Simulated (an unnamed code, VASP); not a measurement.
**TaN: VASP beside the unnamed code**

Aim: how closely do two programs agree when they are given the same cell, functional and k mesh? The cell is taken from a series of runs on this material, whose earlier steps may have relaxed, scaled, displaced or heated it; both programs get it as it stands.

Calculated with the unnamed code; plane waves, with VASP 6.6.1 beside it; PBEsol.

### Step 1. Set-up

The structure is trigonal, space group R-3m (No. 166). The conventional cell has a = 3.217 Å, b = 3.217 Å, c = 7.207 Å, α = 90.00°, β = 90.00°, γ = 120.00°. N has 6 Ta at 2.21 Å nearest. Nearest to Ta lie 6 N at 2.21 Å. Farther neighbours and most contacts between anions are not listed.

Coordinates:

```
N Ta
1.0
    -0.12959    2.14530    2.14530
     2.14530   -0.12959    2.14530
     2.14530    2.14530   -0.12959
N Ta
1 1
Cartesian
  0.0000 0.0000 0.0000
  2.0805 2.0805 2.0805
```

### Step 2. VASP: zone-centre phonons, PBEsol

Second derivatives magnify differences that forces hide, and they need a tight electronic threshold.

Lines of VASP's logs that name or quote its potential files are left out.

INCAR reads:

```
SYSTEM = TaN
PREC = Accurate
ENCUT = 600
EDIFF = 1E-08
NELM = 120
ISMEAR = 1
SIGMA = 0.2
LREAL = .FALSE.
ALGO = Normal
GGA = PS
NBANDS = 14
LASPH = .TRUE.
LORBIT = 11
LWAVE = .FALSE.
LCHARG = .FALSE.
ISIF = 2
IBRION = 8
GGA_COMPAT = .FALSE.
KPAR = 2
```

POSCAR reads:

```
TaN
1.0
   -0.1295923716      2.1452971018      2.1452971018
    2.1452971018     -0.1295923716      2.1452971018
    2.1452971018      2.1452971018     -0.1295923716
N Ta
1 1
Direct
    0.0000000000      0.0000000000      0.0000000000
    0.5000000000      0.5000000000      0.5000000000
```

KPOINTS reads:

```
Automatic mesh
0
Gamma
16 16 16
0 0 0
```

Potentials, in the order of the species: N and Ta_pv (PBE family, release 64).

Started as:

```sh
> mpirun -np 2 vasp_std
```

Numbers of over 12 decimals in the logs are rounded to 6 here.

Output:

```text
[banner, memory and clock lines left out]
running    2 mpi-ranks, on    1 nodes
 distrk:  each k-point on    1 cores,    2 groups
 distr:  one band on    1 cores,    1 groups

 POSCAR found type information on POSCAR N Ta
 POSCAR found :  2 types and       2 ions
|                                                                             |
|               ----> ADVICE to this user running VASP <----                  |
|                                                                             |
|     You enforced a specific xc type in the INCAR file but a different       |
|     [... a line on the potential file left out ...]
|     I HOPE YOU KNOW WHAT YOU ARE DOING!                                     |
|                                                                             |

 LDA part: xc-table for (Slater+PW92), standard interpolation
 POSCAR, INCAR and KPOINTS ok, starting setup
 FFT: planning ... GRIDC
 FFT: planning ... GRID_SOFT
 FFT: planning ... GRID
 WAVECAR not read
 entering main loop
       N       E                     dE             d eps       ncg     rms          rms(c)
DAV:   1     0.960329461639E+02    0.96033E+02   -0.97470E+03 11676   0.135E+03
DAV:   2    -0.225862238578E+02   -0.11862E+03   -0.11168E+03 14328   0.341E+02
DAV:   3    -0.259278641436E+02   -0.33416E+01   -0.32953E+01 13730   0.540E+01
DAV:   4    -0.259468959617E+02   -0.19032E-01   -0.19024E-01 13626   0.413E+00
DAV:   5    -0.259470175666E+02   -0.12160E-03   -0.12160E-03 13568   0.309E-01    0.235E+01
DAV:   6    -0.232885003061E+02    0.26585E+01   -0.59445E+00 13852   0.275E+01    0.978E+00
DAV:   7    -0.231925436088E+02    0.95957E-01   -0.40329E-01 14214   0.616E+00    0.676E+00
DAV:   8    -0.231566549672E+02    0.35889E-01   -0.15219E-01 13890   0.360E+00    0.144E+00
DAV:   9    -0.231518735579E+02    0.47814E-02   -0.13936E-02 13230   0.105E+00    0.338E-01
DAV:  10    -0.231517358706E+02    0.13769E-03   -0.49213E-04 15908   0.272E-01    0.114E-01
DAV:  11    -0.231517045362E+02    0.31334E-04   -0.56289E-05 13402   0.778E-02    0.150E-02
DAV:  12    -0.231517046217E+02   -0.85557E-07   -0.29296E-06 15222   0.177E-02    0.103E-03
DAV:  13    -0.231517045365E+02    0.85203E-07   -0.98151E-08 13028   0.280E-03    0.546E-04
DAV:  14    -0.231517045073E+02    0.29266E-07   -0.34930E-09  9498   0.770E-04    0.161E-04
DAV:  15    -0.231517045039E+02    0.33783E-08   -0.59034E-10  6780   0.352E-04
   1 F= -.23151705E+02 E0= -.23151753E+02  d E =0.146678E-03
 Linear response reoptimize wavefunctions to high precision
DAV:   1    -0.231517045028E+02    0.10843E-08   -0.92267E-11  9054   0.100E-04
DAV:   2    -0.231517045028E+02    0.13415E-10   -0.86323E-12  6540   0.388E-05
 Linear response DOF=           2
 Linear response progress:
  Degree of freedom:   1/  2
       N       E                     dE             d eps       ncg     rms          rms(c)
RMM:   1    -0.234685891373E+00   -0.23469E+00    0.14750E-01 68771   0.294E+00
RMM:   2    -0.230319585050E+00    0.43663E-02   -0.40472E-03 52379   0.517E-01    0.142E-01
RMM:   3    -0.231176035210E+00   -0.85645E-03   -0.80741E-04 48059   0.175E-01    0.732E-02
RMM:   4    -0.232434966496E+00   -0.12589E-02   -0.39827E-04 49157   0.121E-01    0.221E-02
RMM:   5    -0.232527132356E+00   -0.92166E-04   -0.19384E-05 55371   0.346E-02    0.248E-03
RMM:   6    -0.232522617264E+00    0.45151E-05   -0.18214E-06 55257   0.734E-03    0.993E-04
RMM:   7    -0.232513965508E+00    0.86518E-05   -0.17229E-07 55933   0.217E-03    0.392E-04
RMM:   8    -0.232514989940E+00   -0.10244E-05   -0.35732E-08 60315   0.741E-04    0.163E-04
RMM:   9    -0.232514328074E+00    0.66187E-06   -0.49581E-09 61301   0.251E-04    0.254E-05
RMM:  10    -0.232514055039E+00    0.27304E-06    0.24607E-09 62271   0.845E-05    0.156E-05
RMM:  11    -0.232514068284E+00   -0.13246E-07   -0.27560E-09 63139   0.311E-05    0.481E-06
RMM:  12    -0.232514097023E+00   -0.28738E-07    0.34983E-10 56143   0.157E-05    0.248E-06
RMM:  13    -0.232514097812E+00   -0.78974E-09   -0.23523E-09 52158   0.840E-06    0.407E-07
 first order change of Fermi-energy  -0.10973E-03
 force on displaced ion       1 direction 1 :  -7.158   0.267   0.267
 Linear response progress:
  Degree of freedom:   2/  2
       N       E                     dE             d eps       ncg     rms          rms(c)
RMM:   1    -0.137201466244E+00   -0.13720E+00    0.11536E+01 31841   0.248E+01
RMM:   2    -0.166094454108E+00   -0.28893E-01   -0.27561E-02 48731   0.151E+00    0.111E-01
RMM:   3    -0.165330718497E+00    0.76374E-03   -0.20703E-03 57608   0.285E-01    0.509E-02
RMM:   4    -0.164810242523E+00    0.52048E-03   -0.18658E-04 62481   0.934E-02    0.191E-02
RMM:   5    -0.164599806388E+00    0.21044E-03   -0.16525E-05 62656   0.250E-02    0.481E-03
RMM:   6    -0.164585078679E+00    0.14728E-04   -0.23693E-06 60265   0.847E-03    0.839E-04
RMM:   7    -0.164581954986E+00    0.31237E-05   -0.76943E-07 63865   0.254E-03    0.354E-04
RMM:   8    -0.164583435729E+00   -0.14807E-05   -0.61352E-07 65938   0.886E-04    0.115E-04
RMM:   9    -0.164584304144E+00   -0.86841E-06   -0.33730E-07 66694   0.353E-04    0.488E-05
RMM:  10    -0.164584969979E+00   -0.66583E-06   -0.21570E-07 58399   0.213E-04    0.727E-06
RMM:  11    -0.164584948629E+00    0.21350E-07   -0.13361E-07 68096   0.961E-05    0.627E-06
RMM:  12    -0.164584973035E+00   -0.24406E-07   -0.74022E-08 62402   0.516E-05    0.198E-06
RMM:  13    -0.164584972128E+00    0.90672E-09   -0.41752E-08 61171   0.310E-05    0.112E-06
 first order change of Fermi-energy   0.44809E-03
 force on displaced ion       2 direction 1 :  -7.151   0.267   0.267
 Linear response finished
```

OUTCAR, selected parts (step 2):

```text
ion  position               nearest neighbor table
   1  0.000  0.000  0.000-   2 2.21   2 2.21   2 2.21   2 2.21   2 2.21   2 2.21
   2  0.500  0.500  0.500-   1 2.21   1 2.21   1 2.21   1 2.21   1 2.21   1 2.21

  LATTYP: Found a trigonal (rhomboedric) cell.
 ALAT       =     3.0366747427
 COS(alpha) =     0.4387917487

 Subroutine GETGRP returns: Found 12 space group operations
 (whereof 12 operations were pure point group operations)

The static configuration has the point symmetry D_3d.

 Found    417 irreducible k-points:

   k-points           NKPTS =    417   k-points in BZ     NKDIM =    417   number of bands    NBANDS=     14

   dimension x,y,z NGX =    24 NGY =   24 NGZ =   24
   dimension x,y,z NGXF=    48 NGYF=   48 NGZF=   48

   ENCUT  =  600.0 eV  44.10 Ry    6.64 a.u.   6.06  6.06  6.06*2*pi/ulx,y,z

   NELECT =      16.0000    total number of electrons

 k-points in reciprocal lattice and weights: Automatic mesh
   0.00000000  0.00000000  0.00000000       0.000
   0.06250000 -0.00000000 -0.00000000       0.001
   0.12500000 -0.00000000 -0.00000000       0.001
   0.18750000  0.00000000  0.00000000       0.001
   0.25000000 -0.00000000 -0.00000000       0.001
   0.31250000 -0.00000000 -0.00000000       0.001
   0.37500000  0.00000000  0.00000000       0.001
   0.43750000  0.00000000  0.00000000       0.001
   0.50000000 -0.00000000 -0.00000000       0.001
[...]
-0.43750000  0.50000000  0.43750000       0.001
   0.50000000  0.50000000  0.50000000       0.000

 average (electrostatic) potential at core
       1 -61.4300       2 -34.8019

  Total       -1.1101611     -1.1101611     -1.1101611      0.6135993      0.6135993      0.6135993
  in kB      -82.5996274    -82.5996274    -82.5996274     45.6537991     45.6537991     45.6537991
  external PRESSURE =     -82.5996274 kB  Pullay stress =       0.0000000 kB

  energy-cutoff  :      600.00
  volume of cell :       21.53
      direct lattice vectors                 reciprocal lattice vectors
    -0.129592372  2.145297102  2.145297102    -0.212945618  0.226636178  0.226636178
     2.145297102 -0.129592372  2.145297102     0.226636178 -0.212945618  0.226636178
     2.145297102  2.145297102 -0.129592372     0.226636178  0.226636178 -0.212945618

 POSITION                                       TOTAL-FORCE (eV/Angst)
 -----------------------------------------------------------------------------------
      0.00000      0.00000      0.00000        -0.000000      0.000000      0.000000
      2.08050      2.08050      2.08050         0.000000     -0.000000     -0.000000
 -----------------------------------------------------------------------------------
    total drift:                                0.000000     -0.000000     -0.000000

 Eigenvectors and eigenvalues of the dynamical matrix
 ----------------------------------------------------

   1 f  =   11.816767 THz    74.246935 2PiTHz  394.164909 cm-1    48.870198 meV
             X         Y         Z           dx          dy          dz
      0.000000  0.000000  0.000000    -0.330880   -0.452629    0.783509
      2.080501  2.080501  2.080501     0.091998    0.125849   -0.217846

   2 f  =   11.816767 THz    74.246935 2PiTHz  394.164909 cm-1    48.870198 meV
             X         Y         Z           dx          dy          dz
      0.000000  0.000000  0.000000     0.713685   -0.643393   -0.070292
      2.080501  2.080501  2.080501    -0.198432    0.178888    0.019544

   3 f  =   11.160196 THz    70.121577 2PiTHz  372.264056 cm-1    46.154840 meV
             X         Y         Z           dx          dy          dz
      0.000000  0.000000  0.000000    -0.556250   -0.556250   -0.556250
      2.080501  2.080501  2.080501     0.154658    0.154658    0.154658

   4 f/i=    0.001335 THz     0.008388 2PiTHz    0.044531 cm-1     0.005521 meV
             X         Y         Z           dx          dy          dz
      0.000000  0.000000  0.000000    -0.154658   -0.154658   -0.154658
      2.080501  2.080501  2.080501    -0.556250   -0.556250   -0.556250

   5 f/i=    0.001381 THz     0.008679 2PiTHz    0.046078 cm-1     0.005713 meV
             X         Y         Z           dx          dy          dz
      0.000000  0.000000  0.000000    -0.110312   -0.108406    0.218718
      2.080501  2.080501  2.080501    -0.396751   -0.389896    0.786646

   6 f/i=    0.001381 THz     0.008679 2PiTHz    0.046078 cm-1     0.005713 meV
             X         Y         Z           dx          dy          dz
      0.000000  0.000000  0.000000    -0.188865    0.189966   -0.001100
      2.080501  2.080501  2.080501    -0.679277    0.683234   -0.003958

 ELASTIC MODULI CONTR FROM IONIC RELAXATION (kBar)
 Direction    XX          YY          ZZ          XY          YZ          ZX
 --------------------------------------------------------------------------------
 XX           0.0000      0.0000      0.0000      0.0000      0.0000      0.0000
 YY           0.0000      0.0000      0.0000      0.0000      0.0000      0.0000
 ZZ           0.0000      0.0000      0.0000      0.0000      0.0000      0.0000
 XY           0.0000      0.0000      0.0000      0.0000      0.0000      0.0000
 YZ           0.0000      0.0000      0.0000      0.0000      0.0000      0.0000
 ZX           0.0000      0.0000      0.0000      0.0000      0.0000      0.0000
 --------------------------------------------------------------------------------
```

### Step 3. The unnamed code: zone-centre phonons, PBEsol

The unnamed code runs on its PAW soft_1 files.

The same cell, functional, mesh and smearing now go to the unnamed code, which takes its cutoff from its data sets.

input.yaml reads:

```yaml
crystal:
  lattice:
    - [-0.1295923716, 2.1452971018, 2.1452971018]
    - [2.1452971018, -0.1295923716, 2.1452971018]
    - [2.1452971018, 2.1452971018, -0.1295923716]
  atoms:
    - { symbol: "N", position: [0.0, 0.0, 0.0] }
    - { symbol: Ta, position: [0.5, 0.5, 0.5] }
kpoints:
  mp_grid: { grid: [16, 16, 16] }
hamiltonian:
  xc: pbesol
  pseudopotentials: { kind: paw, paw: { folder: soft_1 }, xc_functional: pbe }
scf:
  occupations: { method: methfessel_paxton, width: 0.2 }
output:
  eigenvalues: true
phonons:
  method: dfpt
```

Started as:

```sh
> dft run input.yaml --threads 4 --pin off --max-ram 10240MiB --backend cpu --events-out ev --progress --plain --runs-dir out
```

Output:

```text
Engine: dft, x86_64-unknown-linux-gnu
Pseudopotentials: kind: paw
Pseudopotential: N, paw, valence charge 5, recommended cutoff 420 eV (normal), soft_1/N.paw
Pseudopotential: Ta, paw, valence charge 13, recommended cutoff 420 eV (normal), soft_1/Ta.paw
Functional definition: PBEsol
  exchange = pbesol_x
  correlation = pbesol_c
Crystal: 2 atoms, lattice volume = 21.534 Å³
Basis set: ecut = 420 eV, 417 PW (Γ), exchange–correlation on 48×48×48 points (8 copies of the dense FFT grid, shifted against one another)
Bands: 13, of which v1, the nominal top of the filled ones, is band 9 counted from 1 (8 counted from 0)
Symmetry: 12 space group operations
k-points: 1098 of 4096 (irreducible under 2 space group operations, time reversal used)
Non-local potential: N, projectors of the file, l = 0: 2, l = 1: 2, l = 2: 1
Non-local potential: Ta, projectors of the file, l = 0: 3, l = 1: 2, l = 2: 2, l = 3: 1
PAW form: soft (Blöchl's): semilocal exchange-correlation on the pseudo side does not see the compensation charge
PAW frozen core: N, regenerated for the run's functional, and the local potential with it (the file was generated under x = pbe(κ = 0.804, μ = 0.219515), c = pbe(β = 0.066725))
PAW frozen core: Ta, regenerated for the run's functional, and the local potential with it (the file was generated under x = pbe(κ = 0.804, μ = 0.219515), c = pbe(β = 0.066725))
PAW one-centre angular grid: N, 110 points (default); XC on 64 Gauss nodes
PAW one-centre angular grid: Ta, 590 points (default); XC on 64 Gauss nodes
Initial density: superposition of atomic densities (chi_scale 0.1, normalization cell, long waves kept (reshape's long-wave potential 0.00 eV rms))
Initial wavefunctions: pseudopotential atomic-orbital guess
Functional: x = pbesol(κ = 0.804, μ = 0.123457), c = pbesol(β = 0.046)
SCF iter   1: F=—  HF=-10187.991353 eV  |F-HF|=—  |Δ(HF+E_count)|=         —  Δρ=4.59e-2  dr2=4.23e-1  ethr=3.10e-3  ⟨swp⟩=5.0  Hψ=152327  notcnv=0
automatic band count: the SCF goes on with 17 bands, as 13 were too few: the levels above may hold too much charge
preconditioner: auto → none  [metal: Δε(μ)=0.015 eV  Ē_g=15.603 eV  σ=0.200 eV  W_gap=0.06  n_scr=8 (ndim 8)  ℏωp=25.3 eV  f_vac=0.000  D(μ)=0.71/eV (n_scr^D=6)  sad-step TF]
SCF iter   2: F=—  HF=-10187.968820 eV  |F-HF|=—  |Δ(HF+E_count)|=   2.25e-2  S|Δr|=    0.00e0  Δρ=3.23e-2  dr2=2.48e-1  ethr=2.35e-3  ⟨swp⟩=1.0  Hψ=27450  notcnv=0
SCF iter   3: F=—  HF=-10187.914605 eV  |F-HF|=—  |Δ(HF+E_count)|=   5.42e-2  S|Δr|=    0.00e0  Δρ=2.83e-3  dr2=3.89e-4  ethr=1.38e-3  ⟨swp⟩=2.5  Hψ=23953  notcnv=0
SCF iter   4: F=—  HF=-10187.914830 eV  |F-HF|=—  |Δ(HF+E_count)|=   2.25e-4  S|Δr|=    0.00e0  Δρ=5.28e-4  dr2=5.78e-5  ethr=2.16e-6  ⟨swp⟩=2.7  Hψ=32195  notcnv=0  defer=674
SCF iter   5: F=—  HF=-10187.914823 eV  |F-HF|=—  |Δ(HF+E_count)|=   6.30e-6  S|Δr|=    0.00e0  Δρ=5.53e-5  dr2=5.72e-7  ethr=3.21e-7  ⟨swp⟩=1.9  Hψ=19481  notcnv=0  defer=674
SCF iter   6: F=—  HF=-10187.914822 eV  |F-HF|=—  |Δ(HF+E_count)|=   1.04e-6  S|Δr|=    0.00e0  Δρ=1.15e-5  dr2=6.35e-9  ethr=3.18e-9  ⟨swp⟩=2.8  Hψ=26260  notcnv=0  defer=812
SCF iter   7: F=—  HF=-10187.914822 eV  |F-HF|=—  |Δ(HF+E_count)|=   3.17e-9  S|Δr|=    0.00e0  Δρ=6.94e-7  dr2=6.05e-11  ethr=3.53e-11  ⟨swp⟩=2.2  Hψ=21956  notcnv=0  defer=818
SCF iter   8: F=-10187.914822 eV  HF=-10187.914822 eV  |F-HF|=9.09e-12  |Δ(HF+E_count)|=  1.82e-12  S|Δr|=    0.00e0  Δρ=1.10e-7  dr2=1.81e-12  ethr=1.00e-12  ⟨swp⟩=9.1  Hψ=83614  notcnv=0
SCF 1 converged in 8 iterations: F = -10187.914822 eV  dr2 = 1.81e-12
  greatest PAW one-centre occupation: 0.999 electrons in one spin orbital (limit 2), on the Ta atom at site 1 (counted from 0), in its partial waves of l = 0
DFPT response loops at Γ: preconditioner auto → Kerker (q_TF=auto, 2.648 Å⁻¹) (partly filled bands, converged f_vac=0.000); β = 1.00, the filter's whole step (`scf.mixing.beta` (0.50) is not read by the response loops under this deck's `scf.mixing.preconditioner`; to damp them name `kerker` or `kerker_dos`, under which they read `scf.mixing.beta`, and type it under 1.00, their step now; both keys bind the ground state too); Broyden in place of MSR1
SCF converged after 8 iterations
Stability not checked: this state was not tested for a lower state beside it, because cold or Methfessel-Paxton smearing, or corrected tetrahedra, fill the levels in a way that the test cannot read (fill_not_monotonic; see scf.lower_state_search)
Free energy (F): -10187.914822 eV
Harris-Foulkes:  -10187.914822 eV  (|F-HF|=9.09e-12)
Internal energy: -10187.915041 eV  (E = F + TS)
E sigma→0 (E₀):  -10187.914877 eV
Entropy (-TS):   0.000218 eV (0.109 meV/atom)
Fermi energy:    21.037263 eV
Step filling:    the computed levels leave a gap of 0.0000 eV = 0.0 smearing widths at the electron count; against every level under it full and every level over it empty, smearing changes F+E_penalty+E_count by +0.020 meV and its σ→0 estimate by -0.035 meV
--- Per-component energies (eV) ---
  E_band       = -53.372377
  E_kinetic    = 523.379502
  E_local      = -578.643013  (includes V_loc(G=0)·N_el)
  E_nonlocal   = 26.344390
  E_hartree    = 205.187264
  E_xc         = -378.640969
  E_vxc        = -309.759474  (∫ρ·V_xc dr)
  E_paw        = -8304.486520  (= ΣΔE_a)
  E_vpaw       = -125.069184  (= ΣTr[D̂ρ^β])
  E_aug_tail   = 0.000904  (compensation charges beyond the density's cutoff)
  E_ewald      = -1681.298411
  E_core_change = 0.241812  (= ΣΔE_core)
  E_smearing   = 0.000218  (= −TS)
  E_closure    = -0.000000  (closes the sum)
  Σ components = -10187.914822   (vs F -10187.914822, Δ=0.00e0)
--- Band table (eV; the first three rows and the last of 1098) ---
  k-point 0: bands = [... 5 lower, 17.2438, 17.2438, 17.7084, 18.5105, 18.5105, 19.8109, 21.2761, 21.2761, ... 4 higher]
  k-point 1: bands = [... 5 lower, 16.7104, 16.8730, 17.3752, 18.7161, 18.8378, 19.9669, 21.6332, 21.6386, ... 4 higher]
  k-point 2: bands = [... 5 lower, 15.6755, 16.1534, 16.7440, 19.1040, 19.3118, 20.2955, 22.5089, 22.5293, ... 4 higher]
  k-point 1097: bands = [... 5 lower, 10.9489, 13.1441, 13.1441, 23.4154, 23.5609, 23.5609, 24.6013, 28.9481, ... 4 higher]
--- Phonons (Γ-DFPT): 2 representative perturbations + reference, on 1098 of 4096 k-points (Σ response iterations 6) ---
  k mesh reduced under 2 symmetry operations, with k and −k counted as one. Each operation leaves every solved perturbation unchanged. A smaller set is not used because it would not reduce the number of displacements times k-points to solve
  ASR residual: 7.057e-5 → 0.000e0 eV/Å²; symmetrization residual: 5.399e-7 eV/Å²
  ASR residual per site (eV/Å²): 2.98e-5 7.06e-5
  Γ frequencies (cm⁻¹): 0.00 0.00 0.00 372.32 392.39 392.39
  non-analytic LO–TO correction: not included (Born effective charges unavailable; polar crystals: no LO–TO splitting at Γ)
```

It took 17 s on 4 threads of Intel Xeon Platinum 8488C (Sapphire Rapids), shared host; peak memory 1.4 GiB.

### Step 4. Comparison

Known differences besides the potentials themselves: the data sets hold 18 valence electrons in the unnamed code (on its PAW soft_1 files) and 16 in VASP; the cutoff is 420 eV in the unnamed code and 600 eV in VASP; the unnamed code makes its cores anew for this functional, VASP keeps those of its PBE data sets. Total energies have different zeros and are not compared.

Compared:

```
                  quantity  unnamed  VASP  difference
     optical mode 1 (cm⁻¹)   372.3  372.3     +0.02 %
optical mode 2 to 3 (cm⁻¹)   392.4  394.2     -0.45 %
```

Modes are paired by rising frequency, not by their patterns, so a pair may set unlike modes beside each other; they are those without the splitting of longitudinal modes.

### Step 5. Results

- r.m.s. difference of the optical zone-centre modes, each program's sorted by frequency (zone-centre phonons, PBEsol): 1.4 cm⁻¹

In words: The r.m.s. difference of the optical zone-centre modes, each program's sorted by frequency is 1.4 cm⁻¹ (zone-centre phonons, PBEsol). The data sets hold unlike numbers of valence electrons (18 in the unnamed code and 16 in VASP), so part of the differences may come from the potentials. How closely two codes agree says nothing of how well the functional describes the real material.

[Lines on the potential files, build, host, timing and source positions are cut from VASP's logs without a mark.]

[Logs are printed without paths, hosts, clocks, repeated set-up lines and the standing remarks that a program may print on its own settings, such as how far it seeks lower states.]

[Hosts, paths, dates, database ids (printed as entryN), source tags and the programs' standing remarks are cut or masked in the printed files.]

[VASP runs that did not converge can be left out without a line of their own.]
